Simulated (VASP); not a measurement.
# LiGa (Fd-3m) in VASP: further runs

Runs on LiGa. Level: PBEsol. Tasks: single point.

All numbers are computed with VASP 6.6.1; they aren't measurements. Logs are shortened: lines on timing, memory, paths and dates and some standing lists are left out, and cuts for length are marked.

### 1 The structure

It takes space group Fd-3m (No. 227, cubic). Conventional cell: a = 6.043 Å, b = 6.043 Å, c = 6.043 Å, α = 90.00°, β = 90.00°, γ = 90.00°. Li (site symmetry -43m) is surrounded by 4 Li at 2.62 Å and 4 Ga at 2.62 Å. Around Ga (site symmetry -43m) lie 4 Li at 2.62 Å and 4 Ga at 2.62 Å.

### 2 Single point, PBEsol

INCAR reads:

```
PREC = Accurate ; ENCUT = 520
EDIFF = 1E-7 ; ISMEAR = 0
SIGMA = 0.3 ; LREAL = False
LASPH = True ; NELM = 60
ALGO = Normal ; ISIF = 2
LWAVE = False ; LCHARG = True
GGA = PS ; LELF = True
LVHAR = True ; NBANDS = 24
```

KPOINTS reads:

```
Automatic mesh
0
Gamma
  7 7 7
```

POSCAR reads:

```
LiGa
1.0
    0.0000000000      3.0215333523      3.0215333523
    3.0215333523      0.0000000000      3.0215333523
    3.0215333523      3.0215333523      0.0000000000
Li Ga
2 2
Direct
    0.5000000000      0.5000000000      0.5000000000
    0.7500000000      0.7500000000      0.7500000000
    0.0000000000      0.0000000000      0.0000000000
    0.2500000000      0.2500000000      0.2500000000
```

Potentials or basis: VASP PAW PBE potentials, release 64 (Li_sv, Ga_d).

On the command line:

```bash
$ cat potpaw_PBE.64/Li_sv/POTCAR potpaw_PBE.64/Ga_d/POTCAR > POTCAR
$ mpirun -np 1 vasp_std > vasp.out
```

OUTCAR:

```text
PREC = Accurate
   ENCUT = 520
   EDIFF = 1E-7
   ISMEAR = 0
   LREAL = False
   LASPH = True
   NELM = 60
   ISIF = 2
   GGA = PS

 ion  position               nearest neighbor table
   1  0.500  0.500  0.500-   4 2.62   4 2.62   4 2.62   4 2.62
   2  0.750  0.750  0.750-   3 2.62   3 2.62   3 2.62   3 2.62
   3  0.000  0.000  0.000-   2 2.62   2 2.62   2 2.62   2 2.62   4 2.62   4 2.62   4 2.62   4 2.62

   4  0.250  0.250  0.250-   3 2.62   3 2.62   3 2.62   1 2.62   3 2.62   1 2.62   1 2.62   1 2.62

  LATTYP: Found a face centered cubic cell.
 ALAT       =     6.0430667046

  Lattice vectors:

 A1 = (   0.0000000000,   3.0215333523,   3.0215333523)
 A2 = (   3.0215333523,   0.0000000000,   3.0215333523)
 A3 = (   3.0215333523,   3.0215333523,   0.0000000000)

Analysis of symmetry for initial positions (statically):
=====================================================================
 Subroutine PRICEL returns:
 Original cell was already a primitive cell.

 Routine SETGRP: Setting up the symmetry group for a
 face centered cubic supercell.

 Subroutine GETGRP returns: Found 48 space group operations
 (whereof 24 operations were pure point group operations)
 out of a pool of 48 trial point group operations.

The static configuration has the point symmetry T_d .
 The point group associated with its full space group is O_h .

Analysis of symmetry for dynamics (positions and initial velocities):
=====================================================================
 Subroutine PRICEL returns:
 Original cell was already a primitive cell.

 Routine SETGRP: Setting up the symmetry group for a
 face centered cubic supercell.

 Subroutine GETGRP returns: Found 48 space group operations
 (whereof 24 operations were pure point group operations)
 out of a pool of 48 trial point group operations.

The dynamic configuration has the point symmetry T_d .
 The point group associated with its full space group is O_h .

 Subroutine INISYM returns: Found 48 space group operations
 (whereof 24 operations are pure point group operations),
 and found     1 'primitive' translations

----------------------------------------------------------------------------------------

                                     Primitive cell

  volume of cell :      55.1712

  direct lattice vectors                    reciprocal lattice vectors
     0.000000000  3.021533352  3.021533352    -0.165478895  0.165478895  0.165478895
     3.021533352  0.000000000  3.021533352     0.165478895 -0.165478895  0.165478895
     3.021533352  3.021533352  0.000000000     0.165478895  0.165478895 -0.165478895

  length of vectors
     4.273093446  4.273093446  4.273093446     0.286617854  0.286617854  0.286617854

  position of ions in fractional coordinates (direct lattice)
     0.500000000  0.500000000  0.500000000
     0.750000000  0.750000000  0.750000000
     0.000000000  0.000000000  0.000000000
     0.250000000  0.250000000  0.250000000

  ion indices of the primitive-cell ions
   primitive index   ion index
                 1           1
                 2           2
                 3           3
                 4           4

----------------------------------------------------------------------------------------

 KPOINTS: Automatic mesh

Automatic generation of k-mesh.
 Grid dimensions read from file:
 generate k-points for:    7    7    7

 Generating k-lattice:

  Cartesian coordinates                     Fractional coordinates (reciprocal lattice)
    -0.023639842  0.023639842  0.023639842     0.142857143  0.000000000  0.000000000
     0.023639842 -0.023639842  0.023639842     0.000000000  0.142857143  0.000000000
     0.023639842  0.023639842 -0.023639842     0.000000000  0.000000000  0.142857143

  Length of vectors
     0.040945408  0.040945408  0.040945408

  Shift w.r.t. Gamma in fractional coordinates (k-lattice)
     0.000000000  0.000000000  0.000000000

 Subroutine IBZKPT returns following result:
 ===========================================

 Found     20 irreducible k-points:

 Following reciprocal coordinates:
            Coordinates               Weight
  0.000000  0.000000  0.000000      1.000000
  0.142857  0.000000  0.000000      8.000000
  0.285714  0.000000  0.000000      8.000000
  0.428571  0.000000  0.000000      8.000000
  0.142857  0.142857  0.000000      6.000000
  0.285714  0.142857  0.000000     24.000000
[... 12 lines left out ...]
 -0.428571  0.428571  0.142857     24.000000
 -0.285714  0.428571  0.142857     24.000000
   k-points           NKPTS =     20   k-points in BZ     NKDIM =     20   number of bands    NBANDS=     24
   number of dos      NEDOS =    301   number of ions     NIONS =      4
   total plane-waves  NPLWV =  32768
   dimension x,y,z NGX =    32 NGY =   32 NGZ =   32
   dimension x,y,z NGXF=    64 NGYF=   64 NGZF=   64
   ions per type =               2   2
   NGX,Y,Z   is equivalent  to a cutoff of  12.45, 12.45, 12.45 a.u.
   NGXF,Y,Z  is equivalent  to a cutoff of  24.90, 24.90, 24.90 a.u.
 SYSTEM =  unknown system
   PREC   = accura    normal or accurate (medium, high low for compatibility)
   ISTART =      0    job   : 0-new  1-cont  2-samecut
   ICHARG =      2    charge: 1-file 2-atom 10-const
   ISPIN  =      1    spin polarized calculation?
   LNONCOLLINEAR =      F non collinear calculations
   LSORBIT =      F    spin-orbit coupling
   LASPH  =      T    aspherical Exc in radial PAW
   ENCUT  =  520.0 eV  38.22 Ry    6.18 a.u.   7.95  7.95  7.95*2*pi/ulx,y,z
   NELM   =     60;   NELMIN=  2; NELMDL= -5     # of ELM steps
   EDIFF  = 0.1E-06   stopping-criterion for ELM
   LREAL  =      F    real-space projection
   EDIFFG = 0.1E-05   stopping-criterion for IOM
   NSW    =      0    number of steps for IOM
   IBRION =     -1    ionic relax: 0-MD 1-quasi-New 2-CG
   NFREE  =      0    steps in history (QN), initial steepest desc. (CG)
   ISIF   =      2    stress and relaxation
   ISYM   =      2    0-nonsym 1-usesym 2-fastsym
   POTIM  = 0.5000    time-step for ionic-motion
   TEBEG  =    0.0;   TEEND  =   0.0 temperature during run
   PSTRESS=    0.0 pullay stress
   NELECT =      32.0000    total number of electrons
   NUPDOWN=      -1.0000    fix difference up-down
   EMIN   =  10.00;   EMAX   =-10.00  energy-range for DOS
   EFERMI =   0.00;   METHOD = LEGACY
   ISMEAR =     0;   SIGMA  =   0.30  broadening in eV -4-tet -1-fermi 0-gaus
   EFERMI_NEDOS =   21; number of points for ismear=-14 and -15
   IALGO  =     38    algorithm
   IMIX   =      4    mixing-type and parameters
     AMIX     =   0.40;   BMIX     =  1.00
     AMIX_MAG =   1.60;   BMIX_MAG =  1.00
  volume/ion in A,a.u.               =      13.79        93.08
  Fermi-wavevector in a.u.,A,eV,Ry     =   1.365277  2.579999 25.361004  1.863981
  Thomas-Fermi vector in A             =   2.491519
   LORBIT       =      0    0 simple, 1 ext, 2 COOP (PROOUT), +10 PAW based schemes
   GGA     = PS    functional components
   LHFCALC =     F    Hartree Fock is set to
   AEXX    =    0.0000 exact exchange contribution
   IVDW    =     0    specifies the selected vdW correction
   LEPSILON=     F    determine dielectric tensor
   LRPA    =     F    only Hartree local field effects (RPA)
 non-spin polarized calculation
 Gauss-broadening in eV      SIGMA  =   0.30
  energy-cutoff  :      520.00
  volume of cell :       55.17
 maximum number of plane-waves:      1498
   NGX = 15   NGY = 15   NGZ = 15

 number of electron      31.9999980 magnetization

 Free energy of the ion-electron system (eV)
  ---------------------------------------------------
  ext. energy  EPLUGINS =         0.00000000
  ---------------------------------------------------
  free energy    TOTEN  =       -11.96580958 eV

  energy without entropy =      -11.93367196  energy(sigma->0) =      -11.94974077

 E-fermi :   5.9292     XC(G=0): -10.5233

 val. band max:        5.6685642010   @ k =   0.1429   0.0000   0.0000
 cond. band min:       5.9665399788   @ k =  -0.1429   0.1429   0.0000
 fundamental gap:      0.2979757779
 Fermi energy:         5.9292333410

 k-point     1 :       0.0000    0.0000    0.0000
  band No.  band energies     occupation
      1     -40.7127      2.00000
      2     -40.6426      2.00000
      3      -9.7418      2.00000
      4      -9.7418      2.00000
      5      -9.7418      2.00000
      6      -9.7158      2.00000
[... 16 lines left out ...]
     23      10.2596      0.00000
     24      11.7597      0.00000

 k-point     2 :       0.1429    0.0000    0.0000
  band No.  band energies     occupation
      1     -40.7101      2.00000
      2     -40.6451      2.00000
      3      -9.7588      2.00000
      4      -9.7588      2.00000
      5      -9.7381      2.00000
      6      -9.6921      2.00000
[... 16 lines left out ...]
     23      10.5975      0.00000
     24      12.4416      0.00000

 k-point     3 :       0.2857    0.0000    0.0000
  band No.  band energies     occupation
      1     -40.7032      2.00000
      2     -40.6518      2.00000
      3      -9.7692      2.00000
      4      -9.7692      2.00000
      5      -9.7312      2.00000
      6      -9.6711      2.00000
[... 16 lines left out ...]
     23      12.1156      0.00000
     24      15.0817      0.00000

 k-point     4 :       0.4286    0.0000    0.0000
  band No.  band energies     occupation
      1     -40.6961      2.00000
      2     -40.6588      2.00000
      3      -9.7682      2.00000
      4      -9.7682      2.00000
      5      -9.7271      2.00000
      6      -9.6688      2.00000
[... 16 lines left out ...]
     23      14.0014      0.00000
     24      15.8082      0.00000

 k-point     5 :       0.1429    0.1429    0.0000
  band No.  band energies     occupation
      1     -40.7092      2.00000
      2     -40.6460      2.00000
      3      -9.7672      2.00000
      4      -9.7483      2.00000
      5      -9.7483      2.00000
      6      -9.6988      2.00000
[... 16 lines left out ...]
     23      10.9149      0.00000
     24      12.4626      0.00000

 k-point     6 :       0.2857    0.1429    0.0000
  band No.  band energies     occupation
      1     -40.7035      2.00000
      2     -40.6515      2.00000
      3      -9.7810      2.00000
      4      -9.7581      2.00000
      5      -9.7411      2.00000
      6      -9.6764      2.00000
[... 16 lines left out ...]
     23      12.0165      0.00000
     24      14.2127      0.00000
[... 271 lines left out ...]
 k-point    17 :       0.4286    0.2857    0.1429
  band No.  band energies     occupation
      1     -40.6971      2.00000
      2     -40.6578      2.00000
      3      -9.7883      2.00000
      4      -9.7769      2.00000
      5      -9.7189      2.00000
      6      -9.6566      2.00000
[... 16 lines left out ...]
     23      14.9577      0.00000
     24      15.6136      0.00000

 k-point    18 :      -0.4286    0.2857    0.1429
  band No.  band energies     occupation
      1     -40.6897      2.00000
      2     -40.6650      2.00000
      3      -9.7976      2.00000
      4      -9.7863      2.00000
      5      -9.6940      2.00000
      6      -9.6347      2.00000
[... 16 lines left out ...]
     23      14.0329      0.00000
     24      16.3116      0.00000

 k-point    19 :      -0.4286    0.4286    0.1429
  band No.  band energies     occupation
      1     -40.6843      2.00000
      2     -40.6703      2.00000
      3      -9.7926      2.00000
      4      -9.7903      2.00000
      5      -9.6946      2.00000
      6      -9.6406      2.00000
[... 16 lines left out ...]
     23      15.1953      0.00000
     24      15.5742      0.00000

 k-point    20 :      -0.2857    0.4286    0.1429
  band No.  band energies     occupation
      1     -40.6822      2.00000
      2     -40.6725      2.00000
      3      -9.8040      2.00000
      4      -9.7927      2.00000
      5      -9.6748      2.00000
      6      -9.6135      2.00000
[... 16 lines left out ...]
     23      14.4772      0.00000
     24      16.2986      0.00000

------------------------ aborting loop because EDIFF is reached ----------------------------------------

  FORCE on cell =-STRESS in cart. coord.  units (eV):
  Direction    XX          YY          ZZ          XY          YZ          ZX
  --------------------------------------------------------------------------------------
  -------------------------------------------------------------------------------------
  Total        1.0075286      1.0075286      1.0075286      0.0000000      0.0000000      0.0000000
  in kB       29.2587530     29.2587530     29.2587530      0.0000000      0.0000000      0.0000000
  external PRESSURE =      29.2587530 kB  Pullay stress =       0.0000000 kB

 VOLUME and BASIS-vectors are now :
 -----------------------------------------------------------------------------
  energy-cutoff  :      520.00
  volume of cell :       55.17
      direct lattice vectors                 reciprocal lattice vectors
     0.000000000  3.021533352  3.021533352    -0.165478895  0.165478895  0.165478895
     3.021533352  0.000000000  3.021533352     0.165478895 -0.165478895  0.165478895
     3.021533352  3.021533352  0.000000000     0.165478895  0.165478895 -0.165478895

 POSITION                                       TOTAL-FORCE (eV/Angst)
 -----------------------------------------------------------------------------------
      3.02153      3.02153      3.02153         0.000000      0.000000      0.000000
      4.53230      4.53230      4.53230        -0.000000     -0.000000     -0.000000
      0.00000      0.00000      0.00000         0.000000      0.000000      0.000000
      1.51077      1.51077      1.51077         0.000000     -0.000000     -0.000000
 -----------------------------------------------------------------------------------
    total drift:                               -0.000000      0.000000      0.000000

  FREE ENERGIE OF THE ION-ELECTRON SYSTEM (eV)
  ---------------------------------------------------
  free  energy   TOTEN  =       -11.9658095789 eV

  energy  without entropy=      -11.9336719608  energy(sigma->0) =      -11.94974077
```

Wall time 21 s (1 thread of Intel Xeon 6975P-C, shared host); peak memory 0.18 GiB.

Results:

| Item | Value |
| --- | --- |
| Free energy | -11.9658 eV |
| Band gap on the k mesh | none (metal or under the smearing width) |

Levels at points of the mesh, in eV from the Fermi level:
```
           k point  band 12  band 13  band 14  band 15  band 16  band 17  band 18  band 19  band 20  band 21
(0.00, 0.00, 0.00)   -15.33   -10.90     0.50     0.50     0.50     1.02     1.02     1.02     1.11     4.33
```

Caveat: the cutoff is under 1.25 times the usual one of these potentials, so pressure, stress and relaxed cells hold a basis-set (Pulay) error; the PAW data sets were made with another functional, which shifts forces and pressure a little.

(Part 1 of 2 ends here.)
